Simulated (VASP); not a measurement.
## NiTe2 with PBEsol + U: from relaxation to properties

How well does PBEsol + U reproduce what experiment finds for NiTe2? The cell is relaxed first, and properties follow on it. The steps: magnetic order: ferromagnetic, magnetic order: antiferromagnetic, q = (0, 0, 1/2), magnetic order: antiferromagnetic, q = (1/2, 1/2, 1/2), magnetic order: antiferromagnetic, q = (1/2, 1/2, 0), the orders side by side, full relaxation (PBEsol + U), second relaxation, density, ELF and potential (PBEsol + U), bands along the symmetry lines (PBEsol + U), total and projected DOS (PBEsol + U), zone-centre phonons (PBEsol + U) and bands along the symmetry lines (PBEsol + U + SOC). The start is a cell from a database of measured crystal structures.

Method: PBEsol, DFT+U (Ni d 5 eV), spin-polarised from a ferromagnetic start (one magnetic atom a cell); plane waves and PAW (Ni, Te), in the first sound run; inputs show where later runs differ, in VASP 6.6.1.

**What experiment says.**

For NiTe2, CdI2-type trigonal (1T) (crystals grown from Te solution, 300 K), “Topological Type-II Dirac Fermions Approaching the Fermi Level in a Transition Metal Dichalcogenide NiTe2” (2018, arxiv:1808.07610) gives, by powder XRD, Rietveld: lattice constant a (a from Rietveld refinement) 3.855 ± 0.0009 Å; Raman mode (Eg (tentative assignment)) about 76 cm⁻¹ [tentative assignment: paper says the peak is probably the Eg mode].

Report form: the programs' logs are mostly left out.

The database entry behind the starting cell is an old determination (1938), so it need not match the best structure at ambient conditions.

## Step 1: Set-up

Symmetry: P-3m1, No. 164, trigonal system. Conventional cell: a = 3.869 Å, b = 3.869 Å, c = 5.308 Å, α = 90.00°, β = 90.00°, γ = 120.00°. Ni has 6 Te at 2.60 Å nearest. Nearest to Te lie 3 Ni at 2.60 Å. Farther neighbours and most contacts between anions are not listed.

## Step 2: Magnetic order: ferromagnetic

The properties of a magnet depend on its order, so a few collinear patterns are compared first on the cell as listed, beginning with all moments parallel. PBEsol restores the gradient expansion of exchange and is tuned for the cells of solids. A Hubbard U penalises fractional filling of the localised shell, which semilocal functionals favour.

INCAR reads:

```
SYSTEM = NiTe2
PREC = Accurate
ENCUT = 400
EDIFF = 1E-06
NELM = 100
ISMEAR = 0
SIGMA = 0.05
LREAL = .FALSE.
ALGO = Normal
GGA = PS
NBANDS = 19
ISPIN = 2
MAGMOM = 1 0 0
LDAU = .TRUE.
LDAUTYPE = 2
LDAUL = 2 -1
LDAUU = 5 0
LDAUJ = 0 0
LDAUPRINT = 1
LASPH = .TRUE.
LMAXMIX = 4
LORBIT = 11
LWAVE = .FALSE.
LCHARG = .FALSE.
KPAR = 8
ISIF = 2
```

POSCAR reads:

```
NiTe2
1.0
    3.8690000000      0.0000000000      0.0000000000
   -1.9345000000      3.3506522872      0.0000000000
    0.0000000000      0.0000000000      5.3080000000
Ni Te
1 2
Direct
    0.0000000000      0.0000000000      0.0000000000
    0.3333333333      0.6666666667      0.2500000000
    0.6666666667      0.3333333333      0.7500000000
```

KPOINTS reads:

```
Automatic mesh
0
Gamma
7 7 4
0 0 0
```

Potentials, in the order of the species: Ni and Te (PBE family, release 64).

Started as:

```
> mpirun -np 8 vasp_std
```

Wall time 29 s (8 MPI ranks of Intel Xeon Platinum 8175M at 2.50GHz (Skylake/Cascade Lake), shared host); peak memory 1.8 GiB; 3.6 min of CPU time.

The k-mesh is coarse for a metal. A U on the itinerant d states of such a compound is hard to justify; it moves the bands at the Fermi level. The PAW data sets were made with PBE, which is usual practice but a small mismatch for other functionals. At this level the cell is under a tension of 5.6 GPa, so at these settings it is away from equilibrium.

This step gave:

* SCF cycles: 17
* electrons: 22
* bands: 19
* irreducible k-points: 28
* symmetry operations: 12
* free energy (TOTEN): -11.00 eV
* energy at zero smearing: -11.00 eV
* Fermi energy: 7.679 eV
* pressure: -5.650 GPa
* metallic: yes

Spin moment in the PAW sphere by atom:

| atom | spin moment in the PAW sphere (μB) |
| --- | --- |
| Ni1 | 0.0010 |
| Te2 | 0.0000 |
| Te3 | 0.0000 |

Force by atom:

```csv
atom,x (eV/Å),y (eV/Å),z (eV/Å),size
Ni1,0.000,0.000,0.000,0.000
Te2,0.000,0.000,-0.435,0.435
Te3,0.000,0.000,0.435,0.435
```

The moments fall under 0.1 μB, and the mesh shows no gap.

## Step 3: Magnetic order: antiferromagnetic, q = (0, 0, 1/2)

This step: PBEsol, DFT+U (Ni d 5 eV), spin-polarised from an antiferromagnetic start; plane waves and PAW (Ni, Te) (VASP 6.6.1).

System of this step: NiTe2. The structure is trigonal, space group P-3m1 (No. 164). The conventional cell has a = 3.869 Å, b = 3.869 Å, c = 5.308 Å, α = 90.00°, β = 90.00°, γ = 120.00°. Nearest to Ni lie 6 Te at 2.60 Å. Te has 3 Ni at 2.60 Å nearest. Farther neighbours and most contacts between anions are not listed.

Next, a pattern with opposite moments, which needs a doubled cell; q is given in the reciprocal vectors of the primitive cell.

INCAR, as its differences from that of step 2:

```diff
@@ -10,5 +10,5 @@
 GGA = PS
-NBANDS = 19
+NBANDS = 31
 ISPIN = 2
-MAGMOM = 1 0 0
+MAGMOM = 1 -1 0 0 0 0
 LDAU = .TRUE.
```

POSCAR reads:

```
NiTe2
1.0
    3.8690000000      0.0000000000      0.0000000000
   -1.9345000000      3.3506522872      0.0000000000
    0.0000000000      0.0000000000     10.6160000000
Ni Te
2 4
Direct
    0.0000000000      0.0000000000      0.0000000000
    0.0000000000      0.0000000000      0.5000000000
    0.3333333333      0.6666666667      0.1250000000
    0.3333333333      0.6666666667      0.6250000000
    0.6666666667      0.3333333333      0.3750000000
    0.6666666667      0.3333333333      0.8750000000
```

KPOINTS reads:

```
Automatic mesh
0
Gamma
7 7 2
0 0 0
```

Started as:

```
> mpirun -np 8 vasp_std
```

It took 47 s on 8 MPI ranks; peak memory 2.4 GiB; 6.1 min of CPU time.

At this level the cell is under a tension of 5.7 GPa, so at these settings it is away from equilibrium.

Numbers from this step:

```
SCF cycles              : 16
electrons               : 44
bands                   : 31
irreducible k-points    : 16
free energy (TOTEN)     : -22.00 eV
energy at zero smearing : -22.00 eV
pressure                : -5.663 GPa
```

Spin moment in the PAW sphere by atom:

```csv
atom,spin moment in the PAW sphere (μB)
Ni1,-0.0010
Ni2,0.0010
Te3,0.0000
Te4,0.0000
Te5,0.0000
Te6,0.0000
```

Force by atom:

```
atom  x (eV/Å)  y (eV/Å)  z (eV/Å)   size
 Ni1     0.000     0.000     0.000  0.000
 Ni2     0.000     0.000     0.000  0.000
 Te3     0.000     0.000    -0.435  0.435
 Te4     0.000     0.000    -0.435  0.435
 Te5     0.000     0.000     0.435  0.435
 Te6     0.000     0.000     0.435  0.435
```

The energy lies +0.0 meV an atom from the first pattern, a difference of sampling, since both runs hold the same state. The moments fall under 0.1 μB, and the mesh shows no gap.

## Step 4: Magnetic order: antiferromagnetic, q = (1/2, 1/2, 1/2)

INCAR is that of step 3.

POSCAR reads:

```
NiTe2
1.0
    7.7380000000      0.0000000000      0.0000000000
    1.9345000000      3.3506522872      0.0000000000
    3.8690000000      0.0000000000      5.3080000000
Ni Te
2 4
Direct
    0.0000000000      0.0000000000      0.0000000000
    0.5000000000      0.0000000000      0.0000000000
    0.7083333333      0.6666666667      0.2500000000
    0.2083333333      0.6666666667      0.2500000000
    0.7916666667      0.3333333333      0.7500000000
    0.2916666667      0.3333333333      0.7500000000
```

KPOINTS reads:

```
Automatic mesh
0
Gamma
7 7 7
0 0 0
```

Started as:

```
> mpirun -np 8 vasp_std
```

Wall time 6.5 min (8 MPI ranks); peak memory 4.9 GiB; 52 min of CPU time.

Numbers from this step:

| Item | Value |
| --- | --- |
| SCF cycles | 32 |
| irreducible k-points | 100 |
| symmetry operations | 4 |
| free energy (TOTEN) | -21.95 eV |
| energy at zero smearing | -21.95 eV |
| Fermi energy | 7.702 eV |
| pressure | -5.552 GPa |

Force by atom:

```
atom  x (eV/Å)  y (eV/Å)  z (eV/Å)   size
 Ni1     0.000     0.000     0.000  0.000
 Ni2     0.000     0.000     0.000  0.000
 Te3    -0.022     0.013    -0.439  0.440
 Te4    -0.022     0.013    -0.439  0.440
 Te5     0.022    -0.013     0.439  0.440
 Te6     0.022    -0.013     0.439  0.440
```

The energy lies +9.0 meV an atom from the first pattern, a difference of sampling, since both runs hold the same state. The moments fall under 0.1 μB, and the mesh shows no gap.

## Step 5: Magnetic order: antiferromagnetic, q = (1/2, 1/2, 0)

INCAR is that of step 4.

POSCAR reads:

```
NiTe2
1.0
    7.7380000000      0.0000000000      0.0000000000
    1.9345000000      3.3506522872      0.0000000000
    0.0000000000      0.0000000000      5.3080000000
Ni Te
2 4
Direct
    0.0000000000      0.0000000000      0.0000000000
    0.5000000000      0.0000000000      0.0000000000
    0.8333333333      0.6666666667      0.2500000000
    0.3333333333      0.6666666667      0.2500000000
    0.1666666667      0.3333333333      0.7500000000
    0.6666666667      0.3333333333      0.7500000000
```

KPOINTS reads:

```
Automatic mesh
0
Gamma
7 7 4
0 0 0
```

Started as:

```
> mpirun -np 8 vasp_std
```

Run time: 2.3 min. Hardware: 8 MPI ranks; peak memory 3.4 GiB.

Numbers from this step:

```yaml
scf_cycles: 23
irreducible_k_points: 60
free_energy_toten: -21.97 eV
energy_at_zero_smearing: -21.97 eV
fermi_energy: 7.691 eV
pressure: -5.574 GPa
```

Force by atom:

| atom | x (eV/Å) | y (eV/Å) | z (eV/Å) | size |
| --- | --- | --- | --- | --- |
| Ni1 | 0.000 | 0.000 | 0.000 | 0.000 |
| Ni2 | 0.000 | 0.000 | 0.000 | 0.000 |
| Te3 | -0.020 | 0.011 | -0.460 | 0.460 |
| Te4 | -0.020 | 0.011 | -0.460 | 0.460 |
| Te5 | 0.020 | -0.011 | 0.460 | 0.460 |
| Te6 | 0.020 | -0.011 | 0.460 | 0.460 |

The energy lies +6.0 meV an atom from the first pattern, a difference of sampling, since both runs hold the same state. The moments fall under 0.1 μB, and the mesh shows no gap.

## Step 6: The orders side by side

This step: collinear orders at PBEsol, DFT+U (Ni d 5 eV); plane waves and PAW (VASP 6.6.1).

This step runs nothing: it gathers the runs above.

Patterns, by row:

```csv
start,atoms,energy less that of the first (meV/atom),largest site moment (μB),end state
ferromagnetic,3,0,0,non-magnetic
"antiferromagnetic, q = (0, 0, 1/2)",6,0,0,non-magnetic
"antiferromagnetic, q = (1/2, 1/2, 1/2)",6,9,0.01,non-magnetic
"antiferromagnetic, q = (1/2, 1/2, 0)",6,6,0,non-magnetic
```

All patterns lost their moments. Runs that ended non-magnetic differ by up to 9.0 meV an atom among themselves, which is the error from the unlike meshes of the cells. The session goes on with moments started at or near zero.

## Step 7: Full relaxation (PBEsol + U)

This step: PBEsol, DFT+U (Ni d 5 eV), zero-moment start; plane waves and PAW (Ni, Te) (VASP 6.6.1).

System of this step: NiTe2. It takes space group P-3m1 (No. 164, trigonal). The conventional cell has a = 3.869 Å, b = 3.869 Å, c = 5.308 Å, α = 90.00°, β = 90.00°, γ = 120.00°. Nearest to Ni lie 6 Te at 2.60 Å. Nearest to Te lie 3 Ni at 2.60 Å. Farther neighbours and most contacts between anions are not listed.

The start need not lie at this functional's minimum. ISIF = 3 frees volume, shape and positions, and EDIFFG sets the threshold on forces and stress at which the search stops.

INCAR, as its differences from that of step 5:

```diff
@@ -10,5 +10,5 @@
 GGA = PS
-NBANDS = 31
+NBANDS = 18
 ISPIN = 2
-MAGMOM = 1 -1 0 0 0 0
+MAGMOM = 0 -0 -0
 LDAU = .TRUE.
@@ -25,2 +25,5 @@
 KPAR = 8
-ISIF = 2
+IBRION = 2
+NSW = 60
+ISIF = 3
+EDIFFG = -0.01
```

POSCAR reads:

```
NiTe2
1.0
    3.8690000000      0.0000000000      0.0000000000
   -1.9345000000      3.3506522872      0.0000000000
    0.0000000000      0.0000000000      5.3080000000
Ni Te
1 2
Direct
    0.0000000000      0.0000000000      0.0000000000
    0.3333333333      0.6666666667      0.2500000000
    0.6666666667      0.3333333333      0.7500000000
```

KPOINTS reads:

```
Automatic mesh
0
Gamma
8 8 5
0 0 0
```

Started as:

```
> mpirun -np 8 vasp_std
```

The job ended after 3.3 min (8 MPI ranks; peak memory 2.1 GiB; 26 min of CPU time).

This run allows spin, but its moments start at zero, where symmetry between the spins tends to hold them, although Ni can carry a moment. The run keeps the 12 symmetry operations of its start, so it cannot find a distortion of lower symmetry.

Relaxation path:

| step | energy less that of the first step (eV) | largest force (eV/Å) | pressure (GPa) | volume (Å³) |
| --- | --- | --- | --- | --- |
| 1 | 0.0000 | 0.3493 | -5.64 | 68.81 |
| 2 | -0.0297 | 0.6485 | 5.56 | 61.08 |
| 3 | -0.0872 | 0.1676 | -0.23 | 64.35 |
| 4 | -0.0872 | 0.1791 | -0.05 | 64.26 |
| 5 | -0.0902 | 0.1446 | -0.05 | 64.04 |
| 6 | -0.0939 | 0.0295 | 0.49 | 63.36 |
| 7 | -0.0939 | 0.0091 | 0.20 | 63.49 |
| 8 | -0.0940 | 0.0020 | 0.16 | 63.46 |
| 9 | -0.0940 | 0.0149 | 0.17 | 63.41 |
| 10 | -0.0945 | 0.0448 | -0.23 | 63.65 |
| 11 | -0.0945 | 0.0420 | -0.16 | 63.63 |
| 12 | -0.0948 | 0.0040 | 0.09 | 63.48 |
| 13 | -0.0948 | 0.0078 | 0.02 | 63.49 |

| conventional cell, symmetrised | before | after | change |
| --- | --- | --- | --- |
| a (Å) | 3.869 | 3.792 | -2.0 % |
| b (Å) | 3.869 | 3.792 | -2.0 % |
| c (Å) | 5.308 | 5.098 | -4.0 % |
| volume (Å³/atom) | 22.94 | 21.16 | -7.7 % |

The atoms that moved most (Å, as changes of fractional coordinates times the final cell):

```csv
atom,dx,dy,dz,length
Te2,0.000,0.000,0.018,0.018
Te3,0.000,0.000,-0.018,0.018
```

Final coordinates:

```cif
data_structure
_symmetry_space_group_name_H-M 'P 1'
_symmetry_Int_Tables_number 1
_cell_length_a 3.7923
_cell_length_b 3.7923
_cell_length_c 5.0981
_cell_angle_alpha 90.000
_cell_angle_beta 90.000
_cell_angle_gamma 120.000
_cell_volume 63.49
loop_
_atom_site_label
_atom_site_type_symbol
_atom_site_fract_x
_atom_site_fract_y
_atom_site_fract_z
_atom_site_occupancy
Ni1 Ni 0.00000 0.00000 0.00000 1
Te2 Te 0.33333 0.66667 0.25349 1
Te3 Te 0.66667 0.33333 0.74651 1
```

Numbers from this step:

```
electrons                       : 22
bands                           : 18
irreducible k-points            : 40
symmetry operations             : 12
free energy (TOTEN)             : -11.06 eV
energy at zero smearing         : -11.06 eV
Fermi energy                    : 8.819 eV
pressure                        : 0.02398 GPa
SCF cycles over all ionic steps : 102
```

It ends with a largest force of 0.008 eV/Å and a pressure of 0.02 GPa.

## Step 8: Second relaxation

The basis stayed that of the start cell while the cell moved. A rerun from the cell reached resets it; the error of the finite cutoff stays.

INCAR is that of step 7.

POSCAR reads:

```
NiTe2
1.0
    3.7922632704      0.0000000000      0.0000000000
   -1.8961316352      3.2841963299      0.0000000000
    0.0000000000      0.0000000000      5.0981087609
Ni Te
1 2
Direct
    0.0000000000      0.0000000000      0.0000000000
    0.3333333333      0.6666666667      0.2534894376
    0.6666666667      0.3333333333      0.7465105624
```

KPOINTS is that of step 7.

Started as:

```
> mpirun -np 8 vasp_std
```

The job ended after 54 s (8 MPI ranks; peak memory 2 GiB; 7 min of CPU time).

Little changed from the start: no atom moved by 0.005 Å and no cell edge by 0.1 %.

This step gave:

- free energy (TOTEN): -11.05 eV
- energy at zero smearing: -11.05 eV
- Fermi energy: 8.828 eV
- pressure: 0.03315 GPa
- SCF cycles over all ionic steps: 27

It ends with a largest force of 0.003 eV/Å and a pressure of 0.03 GPa. The volume moved by only 0.05 %, so the volume is settled.

## Step 9: Density, ELF and potential (PBEsol + U)

The relaxed cell gets a fresh self-consistent run, on a basis set for its own volume, to fix the density and to check the remaining stress.

INCAR, as its differences from that of step 8:

```diff
@@ -23,7 +23,5 @@
 LWAVE = .FALSE.
-LCHARG = .FALSE.
-KPAR = 8
-IBRION = 2
-NSW = 60
-ISIF = 3
-EDIFFG = -0.01
+LCHARG = .TRUE.
+ISIF = 2
+LELF = .TRUE.
+LVHAR = .TRUE.
```

POSCAR reads:

```
NiTe2
1.0
    3.7917165572      0.0000000000      0.0000000000
   -1.8958582786      3.2837228624      0.0000000000
    0.0000000000      0.0000000000      5.0968265630
Ni Te
1 2
Direct
    0.0000000000      0.0000000000      0.0000000000
    0.3333333333      0.6666666667      0.2534662775
    0.6666666667      0.3333333333      0.7465337225
```

KPOINTS is that of step 8.

Started as:

```
> mpirun -np 8 vasp_std
```

Elapsed: 34 s, on 8 MPI ranks; peak memory 1.1 GiB.

With spin, VASP writes an ELF for each channel.

Numbers from this step:

* SCF cycles: 15
* bands: 24
* Fermi energy: 8.829 eV
* pressure: -0.02239 GPa

Valence electrons inside each PAW sphere by angular momentum. Sphere charges, by row:

| atom | s (e) | p (e) | d (e) | tot (e) |
| --- | --- | --- | --- | --- |
| Ni1 | 0.439 | 0.511 | 8.679 | 9.628 |
| Te2 | 1.406 | 1.86 | 0.07 | 3.336 |
| Te3 | 1.406 | 1.86 | 0.07 | 3.336 |

Valence density in the ac plane at fractional y = 0.000, with atoms of Ni within 0.2 Å of it. It is the smooth field of the valence electrons, not physical close to the nuclei.

Ten steps, logarithmic in the rise over the least value, from '0' (0 e/Å³) to '9' (13 e/Å³), each cell a mean:
```
98632211122478
76432222222357
43222222222234
22222222222222
11112222222111
00011222221100
00011122211000
00001111110000
00000111110000
00001111110000
00001122111000
00011222221100
11111222221111
11112222222111
33222222222223
65422222222346
98632211122468
99732111122479
```
Columns run along a (3.8 Å), rows up along c (5.1 Å). Atoms in or near the plane, at fractional coordinates: Ni at (0.00, 0.00).

Electrostatic potential energy in the ac plane at fractional y = 0.000, with atoms of Ni within 0.2 Å of it. With pseudopotentials it is smooth inside the atoms' cores, unlike the true potential.

Values in eV, 18 rows by 14 columns, each cell a mean:
```
-66 -62 -33  -8  -2   0   0   0   0   0  -2 -14 -42 -64
-47 -36 -17  -5  -1  -1  -2  -2  -1  -1  -1  -7 -21 -41
-12  -9  -5  -1  -1  -3  -4  -4  -4  -2  -1  -2  -6 -10
 -1  -1   0   0  -1  -4  -6  -7  -5  -3  -1   0   0  -1
  2   2   2   1  -1  -4  -7  -8  -6  -3  -1   1   2   2
  3   3   3   1  -1  -3  -5  -5  -4  -2   0   2   3   3
  4   4   3   2   1  -1  -3  -3  -2  -1   1   2   3   4
  4   4   3   3   2   1   0   0   0   1   2   3   3   4
  4   4   4   3   2   2   1   1   1   2   2   3   4   4
  4   4   3   3   2   1   0   0   0   1   2   3   4   4
  4   4   3   2   1   0  -2  -2  -1   0   1   3   3   4
  3   3   3   2   0  -3  -4  -5  -4  -2   0   2   3   3
  3   3   2   1  -1  -4  -6  -7  -6  -3  -1   1   2   3
  0   1   1   0  -2  -4  -6  -8  -6  -3  -1   1   1   0
 -8  -6  -3  -1  -1  -3  -5  -5  -4  -3  -1  -1  -3  -7
-33 -24 -12  -3  -1  -1  -3  -3  -2  -1  -1  -5 -14 -27
-66 -58 -29  -7  -1   0   0   0   0   0  -2 -12 -37 -62
-66 -66 -40 -10  -2   1   1   1   1   0  -3 -17 -49 -66
```
Columns run along a (3.8 Å; values clipped at the 3rd and 97th percentile), rows up along c (5.1 Å). Atoms in or near the plane, at fractional coordinates: Ni at (0.00, 0.00).

ELF of up spins in the ac plane at fractional y = 0.000, with atoms of Ni within 0.2 Å of it. It is the smooth field of the valence electrons, not physical close to the nuclei.

Ten even steps from '0' (0.00) to '9' (0.76), each cell a mean:
```
00123444433200
01234566653210
22246788875322
22357999987422
22357999997432
11247899986421
01135788865211
00013456542100
00012344432100
00012455532100
00124677764210
11246899986321
22357999987432
22357999987432
22246888886322
11234677764221
00123444443200
00022333332200
```
Columns run along a (3.8 Å), rows up along c (5.1 Å). Atoms in or near the plane, at fractional coordinates: Ni at (0.00, 0.00).

In this run the pressure is -0.02 GPa, small enough to go on.

(Part 1 of 2 ends here.)

[Lines on the potential files, build, host, timing and source positions are cut from VASP's logs without a mark.]

[Logs are printed without paths, hosts, clocks, repeated set-up lines and the standing remarks that a program may print on its own settings, such as how far it seeks lower states.]

[Hosts, paths, dates, database ids (printed as entryN), source tags and the programs' standing remarks are cut or masked in the printed files.]

[A measured line is paired with the nearest computed mode of its activity, which favours agreement.]

[In band tables of VASP the shares of atoms and orbitals are scaled to a sum of 1 inside the atoms' spheres.]
